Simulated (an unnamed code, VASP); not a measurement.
# AlN: VASP beside the unnamed code, part 2 of 2

Wanted: the spread between two codes on one cell, functional and k mesh. The cell is taken from a series of runs on this material, whose earlier steps may have relaxed, scaled, displaced or heated it; both programs get it as it stands.

VASP 6.6.1 and the unnamed code.

So far: Set-up; VASP: zone-centre phonons, PBE, pair 1.

## 3. The unnamed code: zone-centre phonons, PBE, pair 1

Level of this step: the unnamed code beside VASP: Kohn-Sham DFT, plane waves, PBE (unnamed code).

The unnamed code runs on its PAW soft_1 files.

The same cell, functional and mesh now go to the unnamed code, which takes its cutoff from its data sets.

Contents of input.yaml:

```yaml
crystal:
  lattice:
    - [0.0, 2.2672959721, 2.1258675963]
    - [2.2672959721, 0.0, 2.1258675963]
    - [2.2672959721, 2.2672959721, 0.0]
  atoms:
    - { symbol: "N", position: [0.25, 0.25, 0.25] }
    - { symbol: Al, position: [0.0, 0.0, 0.0] }
kpoints:
  mp_grid: { grid: [12, 12, 12] }
hamiltonian:
  xc: pbe
  pseudopotentials: { kind: paw, paw: { folder: soft_1 } }
scf:
  occupations: { method: fixed }
output:
  eigenvalues: true
phonons:
  method: dfpt
  dielectric: true
  rigid_motions: translations
```

The run is started by

```console
> dft run input.yaml --threads 4 --pin off --max-ram 10240MiB --backend cpu --events-out ev --progress --plain --runs-dir out
```

Numbers of over 12 decimals in the logs are rounded to 6 here.

The log of the run:

```text
Engine: dft, aarch64-unknown-linux-gnu
Pseudopotentials: kind: paw
Pseudopotential: N, paw, valence charge 5, recommended cutoff 420 eV (normal), soft_1/N.paw
Pseudopotential: Al, paw, valence charge 3, recommended cutoff 420 eV (normal), soft_1/Al.paw
Functional definition: PBE
  parameter kappa = 0.804
  parameter beta = 0.066725
  exchange = pbe_x(kappa = kappa, mu = beta*pi^2/3)
  correlation = pbe_c(beta = beta)
Crystal: 2 atoms, lattice volume = 21.857 Å³
Basis set: ecut = 420 eV, 419 PW (Γ), exchange–correlation on 48×48×48 points (8 copies of the dense FFT grid, shifted against one another)
Bands: 8, of which v1, the nominal top of the filled ones, is band 4 counted from 1 (3 counted from 0)
Symmetry: 8 space group operations
k-points: 868 of 1728 (irreducible under 1 space group operation, time reversal used)
Non-local potential: N, projectors of the file, l = 0: 2, l = 1: 2, l = 2: 1
Non-local potential: Al, projectors of the file, l = 0: 2, l = 1: 2, l = 2: 1
PAW form: soft (Blöchl's): semilocal exchange-correlation on the pseudo side does not see the compensation charge
PAW one-centre angular grid: N, 110 points (default); XC on 64 Gauss nodes
PAW one-centre angular grid: Al, 110 points (default); XC on 64 Gauss nodes
Initial density: superposition of atomic densities (chi_scale 0.1, normalization cell, long waves kept (reshape's long-wave potential 0.00 eV rms))
Initial wavefunctions: pseudopotential atomic-orbital guess
Functional: x = pbe(κ = 0.804, μ = 0.219515), c = pbe(β = 0.066725)
SCF iter   1: F=—  HF=-925.528658 eV  |F-HF|=—  |Δ(HF+E_count)|=         —  Δρ=1.31e-1  dr2=4.70e0  ethr=3.10e-3  ⟨swp⟩=4.0  Hψ=44868  notcnv=0  defer=200
preconditioner: auto → none  [insulator: Δε(μ)=4.831 eV  Ē_g=16.037 eV  n_scr=0 (ndim 8)  ℏωp=22.5 eV  f_vac=0.000  ε∞_Penn≈3.0]
SCF iter   2: F=—  HF=-924.422864 eV  |F-HF|=—  |Δ(HF+E_count)|=    1.11e0  Δρ=7.82e-2  dr2=8.39e-1  ethr=3.10e-3  ⟨swp⟩=2.8  Hψ=21687  notcnv=0  defer=1315
SCF iter   3: F=—  HF=-924.193109 eV  |F-HF|=—  |Δ(HF+E_count)|=   2.30e-1  Δρ=2.29e-2  dr2=5.93e-2  ethr=3.10e-3  ⟨swp⟩=2.4  Hψ=15344  notcnv=0  defer=1461
SCF iter   4: F=—  HF=-924.186999 eV  |F-HF|=—  |Δ(HF+E_count)|=   6.11e-3  Δρ=1.48e-3  dr2=2.25e-4  ethr=7.42e-4  ⟨swp⟩=2.0  Hψ=10376  notcnv=0  defer=1736
SCF iter   5: F=—  HF=-924.186929 eV  |F-HF|=—  |Δ(HF+E_count)|=   7.06e-5  Δρ=4.24e-4  dr2=1.02e-5  ethr=2.82e-6  ⟨swp⟩=2.9  Hψ=11588  notcnv=0  defer=1732
SCF iter   6: F=—  HF=-924.186930 eV  |F-HF|=—  |Δ(HF+E_count)|=   1.77e-6  Δρ=2.48e-5  dr2=7.64e-8  ethr=1.27e-7  ⟨swp⟩=2.0  Hψ=9695  notcnv=0  defer=88
SCF iter   7: F=—  HF=-924.186931 eV  |F-HF|=—  |Δ(HF+E_count)|=   3.99e-7  Δρ=3.71e-6  dr2=1.53e-9  ethr=9.55e-10  ⟨swp⟩=2.9  Hψ=11495  notcnv=0  defer=48
SCF iter   8: F=-924.186931 eV  HF=-924.186931 eV  |F-HF|=4.89e-12  |Δ(HF+E_count)|=   3.31e-9  Δρ=2.14e-7  dr2=5.31e-12  ethr=1.25e-12  ⟨swp⟩=6.8  Hψ=38156  notcnv=0
SCF 1 converged in 8 iterations: F = -924.186931 eV  dr2 = 5.31e-12
  greatest PAW one-centre occupation: 0.787 electrons in one spin orbital (limit 2), on the N atom at site 0 (counted from 0), in its partial waves of l = 0
NSCF: frozen V_eff on 3 k-points
DFPT response loops at Γ: preconditioner auto → none (the input reference at scf.mixing.eps_inf says where Resta's filter doesn't serve); β = 0.50; Broyden in place of MSR1
── the response to a field inside a basis, on 12×12×12 k-points: an SCF that follows is theirs, and a resumed run solves both again ──
Bands: 5, of which v1, the nominal top of the filled ones, is band 4 counted from 1 (3 counted from 0)
k-points: 468 of 1728 (irreducible under 2 space group operations, time reversal used)
Initial density: handed on by an earlier stage of this run
Initial wavefunctions: pseudopotential atomic-orbital guess (no wavefunctions were taken with the density)
Eigensolver: Dense (468 Hₖ)
SCF iter   1: F=—  HF=-924.187892 eV  |F-HF|=—  |Δ(HF+E_count)|=         —  Δρ=2.77e-4  dr2=2.19e-6  ethr=1.00e-1
preconditioner: auto → none  [insulator: Δε(μ)=3.137 eV  Ē_g=11.102 eV  n_scr=0 (ndim 8)  ℏωp=22.5 eV  f_vac=0.000  ε∞_Penn≈5.1]
SCF iter   2: F=—  HF=-924.187896 eV  |F-HF|=—  |Δ(HF+E_count)|=   4.00e-6  Δρ=1.36e-4  dr2=6.76e-7  ethr=2.74e-8
SCF iter   3: F=—  HF=-924.187898 eV  |F-HF|=—  |Δ(HF+E_count)|=   1.52e-6  Δρ=4.93e-5  dr2=3.12e-7  ethr=8.45e-9
SCF iter   4: F=-924.187898 eV  HF=-924.187898 eV  |F-HF|=1.68e-9  |Δ(HF+E_count)|=   1.59e-9  Δρ=4.87e-6  dr2=1.38e-9  ethr=3.90e-9
SCF 1 converged in 4 iterations: F = -924.187898 eV  dr2 = 1.38e-9
DFPT response loops at Γ: mixed as the last ones told, above
SCF converged after 8 iterations
Free energy (F): -924.186931 eV
Harris-Foulkes:  -924.186931 eV  (|F-HF|=4.89e-12)
Internal energy: -924.186931 eV  (E = F + TS)
E sigma→0 (E₀):  -924.186931 eV
Fermi energy:    6.645546 eV
--- Per-component energies (eV) ---
  E_band       = 12.186867
  E_kinetic    = 154.628213
  E_local      = -213.283278  (includes V_loc(G=0)·N_el)
  E_nonlocal   = 44.268794
  E_hartree    = 78.273906
  E_xc         = -98.435357
  E_vxc        = -106.188276  (∫ρ·V_xc dr)
  E_paw        = -597.569162  (= ΣΔE_a)
  E_vpaw       = -23.787261  (= ΣTr[D̂ρ^β])
  E_aug_tail   = 0.000889  (compensation charges beyond the density's cutoff)
  E_ewald      = -292.070935
  E_smearing   = -0.000000  (= −TS)
  E_closure    = 0.000000  (closes the sum)
  Σ components = -924.186931   (vs F -924.186931, Δ=0.00e0)
--- Band table (eV; the first three rows and the last of 868) ---
  k-point 0: bands = ["-8.2119", "6.4116", "6.4116", "6.6455", "10.2392", "18.5515", "18.6342", "18.6342"]
  k-point 1: bands = ["-8.1155", "5.8844", "6.3625", "6.5542", "10.7407", "18.2598", "18.6827", "18.7510"]
  k-point 2: bands = ["-7.8369", "4.6567", "6.2338", "6.4790", "11.6847", "17.5749", "18.5350", "19.0036"]
  k-point 867: bands = ["-6.3020", "0.8398", "5.7676", "6.2464", "13.3010", "16.0449", "16.7741", "18.0741"]
--- Phonons (Γ-DFPT): 4 representative perturbations + reference, on 868 of 1728 k-points (Σ response iterations 12) ---
  k mesh reduced under 1 symmetry operation, with k and −k counted as one. Each operation leaves every solved perturbation unchanged. A smaller set is not considered because the run solves the response to a homogeneous field
  ASR residual: 7.868e-5 → 0.000e0 eV/Å²; symmetrization residual: 1.053e-6 eV/Å²
  ASR residual per site (eV/Å²): 7.87e-5 3.17e-5
  Γ frequencies (cm⁻¹): 0.00 0.00 0.00 591.45 617.67 617.67
  ε∞ (high-frequency dielectric tensor):
        4.678042     0.000000     0.000000
        0.000000     4.678042     0.000000
        0.000000     0.000000     4.740504
  ε⁰ (static dielectric tensor: ions relaxed, cell fixed):
        8.923129     0.000000    -0.000000
        0.000000     8.923129     0.000000
       -0.000000     0.000000     9.211085
  ε⁰ − ε∞ (ionic part):
        4.245087    -0.000000    -0.000000
       -0.000000     4.245087     0.000000
       -0.000000     0.000000     4.470581
  softest optical mode at Γ: 591.45 cm⁻¹; the repairs (sum rule, projections) moved no ω² at Γ by more than (1.28 cm⁻¹)²
  Born effective charges Z* (e; rows j = field, columns β = displacement):
    site 0:
        -2.57547    0.00000    0.00000
         0.00000   -2.57547   -0.00000
         0.00000   -0.00000   -2.53077
    site 1:
         2.57547    0.00000   -0.00000
         0.00000    2.57547    0.00000
        -0.00000    0.00000    2.53077
  Z* charge neutrality: 6.945e-4 e pre-enforcement
  solved inside a basis spanned on kpoints, on 12×12×12 k-points, its susceptibility summed on 16×16×16: ε∞ is read to err by 1.2e-2, Z* by 8.7e-3 e (field_mesh: kpoints solves on kpoints); Z* is corrected for what the basis lacks
  optical modes at Γ without the LO–TO term, one row a degenerate level:
      ω (cm⁻¹)  modes    IR ((D/Å)²/amu)
        591.45      1            16.0257
        617.67      2            33.1936
  optical modes at Γ + LO–TO along q̂ = [1.0000, 0.0000, 0.0000]:
      ω (cm⁻¹)  modes    IR ((D/Å)²/amu)
        591.45      1            16.0257
        617.67      1            16.5968
        853.07      1            16.5968
  optical modes at Γ + LO–TO along q̂ = [0.0000, 1.0000, 0.0000]:
      ω (cm⁻¹)  modes    IR ((D/Å)²/amu)
        591.45      1            16.0257
        617.67      1            16.5968
        853.07      1            16.5968
  optical modes at Γ + LO–TO along q̂ = [0.0000, 0.0000, 1.0000]:
      ω (cm⁻¹)  modes    IR ((D/Å)²/amu)
        617.67      2            33.1936
        824.44      1            16.0257
```

Elapsed: 27 s, on 4 threads of Arm Neoverse V2, shared host; peak memory 1 GiB.

In the SCF lines HF is the Harris–Foulkes energy and dr2 the Hartree energy of the density residual, in eV; the loop may stop once dr2 is under the threshold and the program's other checks hold. Hψ counts applications of the Hamiltonian.

## 4. Comparison

Known differences besides the potentials themselves: fixed occupations in the unnamed code, narrow Gaussian smearing in VASP; VASP's response is taken on the typed mesh, the unnamed code refines its own for the field response alone; the cutoff is 420 eV in the unnamed code and 600 eV in VASP. Total energies have different zeros and are not compared.

The two programs side by side:

| quantity | unnamed code | VASP | difference |
| --- | --- | --- | --- |
| ε∞ xx | 4.68 | 4.67 | +0.08 % |
| ε∞ yy | 4.68 | 4.67 | +0.08 % |
| ε∞ zz | 4.74 | 4.74 | +0.06 % |
| Born charge of N1 (mean of the diagonal) (e) | -2.56 | -2.55 | -0.01 |
| Born charge of Al2 (mean of the diagonal) (e) | 2.56 | 2.55 | +0.01 |
| optical mode 1 (cm⁻¹) | 591.5 | 592.3 | -0.14 % |
| optical mode 2 to 3 (cm⁻¹) | 617.7 | 618.5 | -0.13 % |

Modes are paired by rising frequency, not by their patterns, so a pair may set unlike modes beside each other; they are those without the splitting of longitudinal modes.

## 5. The unnamed code: zone-centre phonons, PBE, pair 2

Second derivatives magnify differences that forces hide, and they need a tight electronic threshold. The cell compared in this pair holds 21.99 Å³, against 21.86 Å³ for the pair before.

The cell is taken from a series of runs on this material, whose earlier steps may have relaxed, scaled, displaced or heated it; both programs get it as it stands.

input.yaml, the sections that differ from step 3:

```yaml
crystal:
  lattice:
    - [0.0, 2.2893085544, 2.0980481308]
    - [2.2893085544, 0.0, 2.0980481308]
    - [2.2893085544, 2.2893085544, 0.0]
  atoms:
    - { symbol: "N", position: [0.25, 0.25, 0.25] }
    - { symbol: Al, position: [0.0, 0.0, 0.0] }
# kpoints, hamiltonian, scf, output, phonons: as in step 3
```

The log of the run:

```text
[...]
Crystal: 2 atoms, lattice volume = 21.991 Å³
Basis set: ecut = 420 eV, 411 PW (Γ), exchange–correlation on 48×48×48 points (8 copies of the dense FFT grid, shifted against one another)
Bands: 8, of which v1, the nominal top of the filled ones, is band 4 counted from 1 (3 counted from 0)
Symmetry: 8 space group operations
k-points: 868 of 1728 (irreducible under 1 space group operation, time reversal used)
[...]
optical modes at Γ + LO–TO along q̂ = [1.0000, 0.0000, 0.0000]:
      ω (cm⁻¹)  modes    IR ((D/Å)²/amu)
[...]
optical modes at Γ + LO–TO along q̂ = [0.0000, 1.0000, 0.0000]:
      ω (cm⁻¹)  modes    IR ((D/Å)²/amu)
[...]
611.46      1            16.7721
        848.43      1            16.7721
  optical modes at Γ + LO–TO along q̂ = [0.0000, 0.0000, 1.0000]:
      ω (cm⁻¹)  modes    IR ((D/Å)²/amu)
        611.46      2            33.5442
        810.48      1            16.0167
[key lines of the parts left out:]
SCF converged after 8 iterations
Free energy (F): -924.165354 eV
Fermi energy:    6.643608 eV
```

Wall time 27 s (4 threads of Arm Neoverse V2, shared host); peak memory 1 GiB.

## 6. VASP: zone-centre phonons, PBE, pair 2

The same cell, functional and mesh now go to VASP, with its own data sets.

Contents of INCAR:

```
SYSTEM = AlN
PREC = Accurate
ENCUT = 600
EDIFF = 1E-08
NELM = 120
ISMEAR = 0
SIGMA = 0.01
LREAL = .FALSE.
ALGO = Normal
GGA = PE
NBANDS = 10
LORBIT = 11
LWAVE = .FALSE.
LCHARG = .FALSE.
ISIF = 2
IBRION = 8
LEPSILON = .TRUE.
LASPH = .TRUE.
GGA_COMPAT = .FALSE.
EFERMI = MIDGAP
KPAR = 2
```

Contents of POSCAR:

```
AlN
1.0
    0.0000000000      2.2893085544      2.0980481308
    2.2893085544      0.0000000000      2.0980481308
    2.2893085544      2.2893085544      0.0000000000
N Al
1 1
Direct
    0.2500000000      0.2500000000      0.2500000000
    0.0000000000      0.0000000000      0.0000000000
```

Contents of KPOINTS:

```
Automatic mesh
0
Gamma
12 12 12
0 0 0
```

PAW data sets: N and Al (PBE family, release 64).

The run is started by

```console
> mpirun -np 2 vasp_std
```

The log of the run:

```text
[... set-up lines as in an earlier step ...]
 entering main loop
       N       E                     dE             d eps       ncg     rms          rms(c)
DAV:   1     0.153070715803E+02    0.15307E+02   -0.42751E+03  3292   0.757E+02
DAV:   2    -0.159167765821E+02   -0.31224E+02   -0.29916E+02  3942   0.158E+02
DAV:   3    -0.170643362070E+02   -0.11476E+01   -0.11460E+01  3940   0.309E+01
DAV:   4    -0.170701174589E+02   -0.57813E-02   -0.57808E-02  3692   0.226E+00
[...]
DAV:  13    -0.147968909901E+02    0.11416E-07   -0.17453E-07  3746   0.248E-03    0.102E-03
DAV:  14    -0.147968910042E+02   -0.14112E-07   -0.16181E-08  2626   0.996E-04    0.353E-04
DAV:  15    -0.147968910070E+02   -0.27630E-08   -0.28779E-09  1802   0.393E-04
   1 F= -.14796891E+02 E0= -.14796891E+02  d E =0.000000E+00
 Linear response reoptimize wavefunctions to high precision
DAV:   1    -0.147968910056E+02    0.14530E-08   -0.19019E-10  1970   0.181E-04
DAV:   2    -0.147968910056E+02   -0.40927E-11   -0.10682E-11  1766   0.321E-05
 Linear response G [H, r] |phi>, progress :
  Direction:   1
[...]
RMM:   8    -0.519161617617E-02   -0.65307E-08   -0.59583E-10 16288   0.816E-05    0.281E-05
 first order change of Fermi-energy   0.23658E-05
 force on displaced ion       2 direction 1 : -12.702   0.000   0.000
 Born effective charge ion    2 direction 1 :   2.578   0.000   0.000
 Linear response progress:
  Degree of freedom:   4/  4
       N       E                     dE             d eps       ncg     rms          rms(c)
RMM:   1    -0.545853688137E-02   -0.54585E-02   -0.53421E-03 13147   0.661E-01
RMM:   2    -0.489157051955E-02    0.56697E-03   -0.30132E-04  8608   0.153E-01    0.750E-02
RMM:   3    -0.479962530218E-02    0.91945E-04   -0.40168E-05  8907   0.485E-02    0.425E-02
RMM:   4    -0.478149222761E-02    0.18133E-04   -0.40182E-05  8868   0.497E-02    0.762E-03
[...]
RMM:   8    -0.476804386418E-02    0.10442E-07   -0.10327E-10  9449   0.905E-05    0.362E-05
RMM:   9    -0.476805472270E-02   -0.10859E-07   -0.16998E-11  9430   0.445E-05    0.291E-06
RMM:  10    -0.476805115380E-02    0.35689E-08   -0.41461E-12 10002   0.651E-06    0.199E-06
 first order change of Fermi-energy   0.14657E-03
 force on displaced ion       2 direction 3 :   0.000   0.000 -11.315
 Born effective charge ion    2 direction 3 :   0.000   0.000   2.522
 Born effective charges drift removed
 Linear response finished
```

Hardware: 2 MPI ranks of Intel Xeon Platinum 8488C (Sapphire Rapids), shared host.

From OUTCAR (step 6):

```text
  Total       -1.2985760     -1.2985760     -0.0374180      0.0000000     -0.0000000      0.0000000
  in kB      -94.6071252    -94.6071252     -2.7260674      0.0000000     -0.0000000      0.0000000
  external PRESSURE =     -63.9801059 kB  Pullay stress =       0.0000000 kB

 POSITION                                       TOTAL-FORCE (eV/Angst)
 -----------------------------------------------------------------------------------
      1.14465      1.14465      1.04902        -0.000000     -0.000000     -0.000000
      0.00000      0.00000      0.00000         0.000000      0.000000      0.000000
 -----------------------------------------------------------------------------------
    total drift:                               -0.000000     -0.000000      0.000000

 MACROSCOPIC STATIC DIELECTRIC TENSOR (including local field effects in DFT)
 ------------------------------------------------------
           4.698101     0.000000     0.000000
           0.000000     4.698101     0.000000
          -0.000000    -0.000000     4.790596
 ------------------------------------------------------

 MACROSCOPIC STATIC DIELECTRIC TENSOR IONIC CONTRIBUTION
 ------------------------------------------------------
           4.303252     0.000000     0.000000
           0.000000     4.303252     0.000000
           0.000000     0.000000     4.625901
 ------------------------------------------------------

[... 1 part as in an earlier step ...]

[... 1 further part left out ...]
```

## 7. Differences

Compared:

| quantity | unnamed code | VASP | difference |
| --- | --- | --- | --- |
| ε∞ xx | 4.70 | 4.70 | +0.08 % |
| ε∞ yy | 4.70 | 4.70 | +0.08 % |
| ε∞ zz | 4.79 | 4.79 | +0.06 % |
| Born charge of N1 (mean of the diagonal) (e) | -2.57 | -2.56 | -0.01 |
| Born charge of Al2 (mean of the diagonal) (e) | 2.57 | 2.56 | +0.01 |
| optical mode 1 (cm⁻¹) | 576.9 | 577.7 | -0.14 % |
| optical mode 2 to 3 (cm⁻¹) | 611.5 | 612.2 | -0.12 % |

Modes are paired by rising frequency, not by their patterns, so a pair may set unlike modes beside each other; they are those without the splitting of longitudinal modes.

## 8. Results

```yaml
r_m_s_difference_of_the_optical_zone_centre_modes_each_program_s_sorted_by_frequency_zone_centre_phonons_pbe_pair_1: 0.80 cm⁻¹
r_m_s_difference_of_the_optical_zone_centre_modes_each_program_s_sorted_by_frequency_zone_centre_phonons_pbe_pair_2: 0.75 cm⁻¹
```

**Reading.** The r.m.s. difference of the optical zone-centre modes, each program's sorted by frequency is 0.80 cm⁻¹ (zone-centre phonons, PBE, pair 1). How closely two codes agree says nothing of how well the functional describes the real material.

[Lines on the potential files, build, host, timing and source positions are cut from VASP's logs without a mark.]

[Logs are printed without paths, hosts, clocks, repeated set-up lines and the standing remarks that a program may print on its own settings, such as how far it seeks lower states.]

[Hosts, paths, dates, database ids (printed as entryN), source tags and the programs' standing remarks are cut or masked in the printed files.]

[VASP runs that did not converge can be left out without a line of their own.]
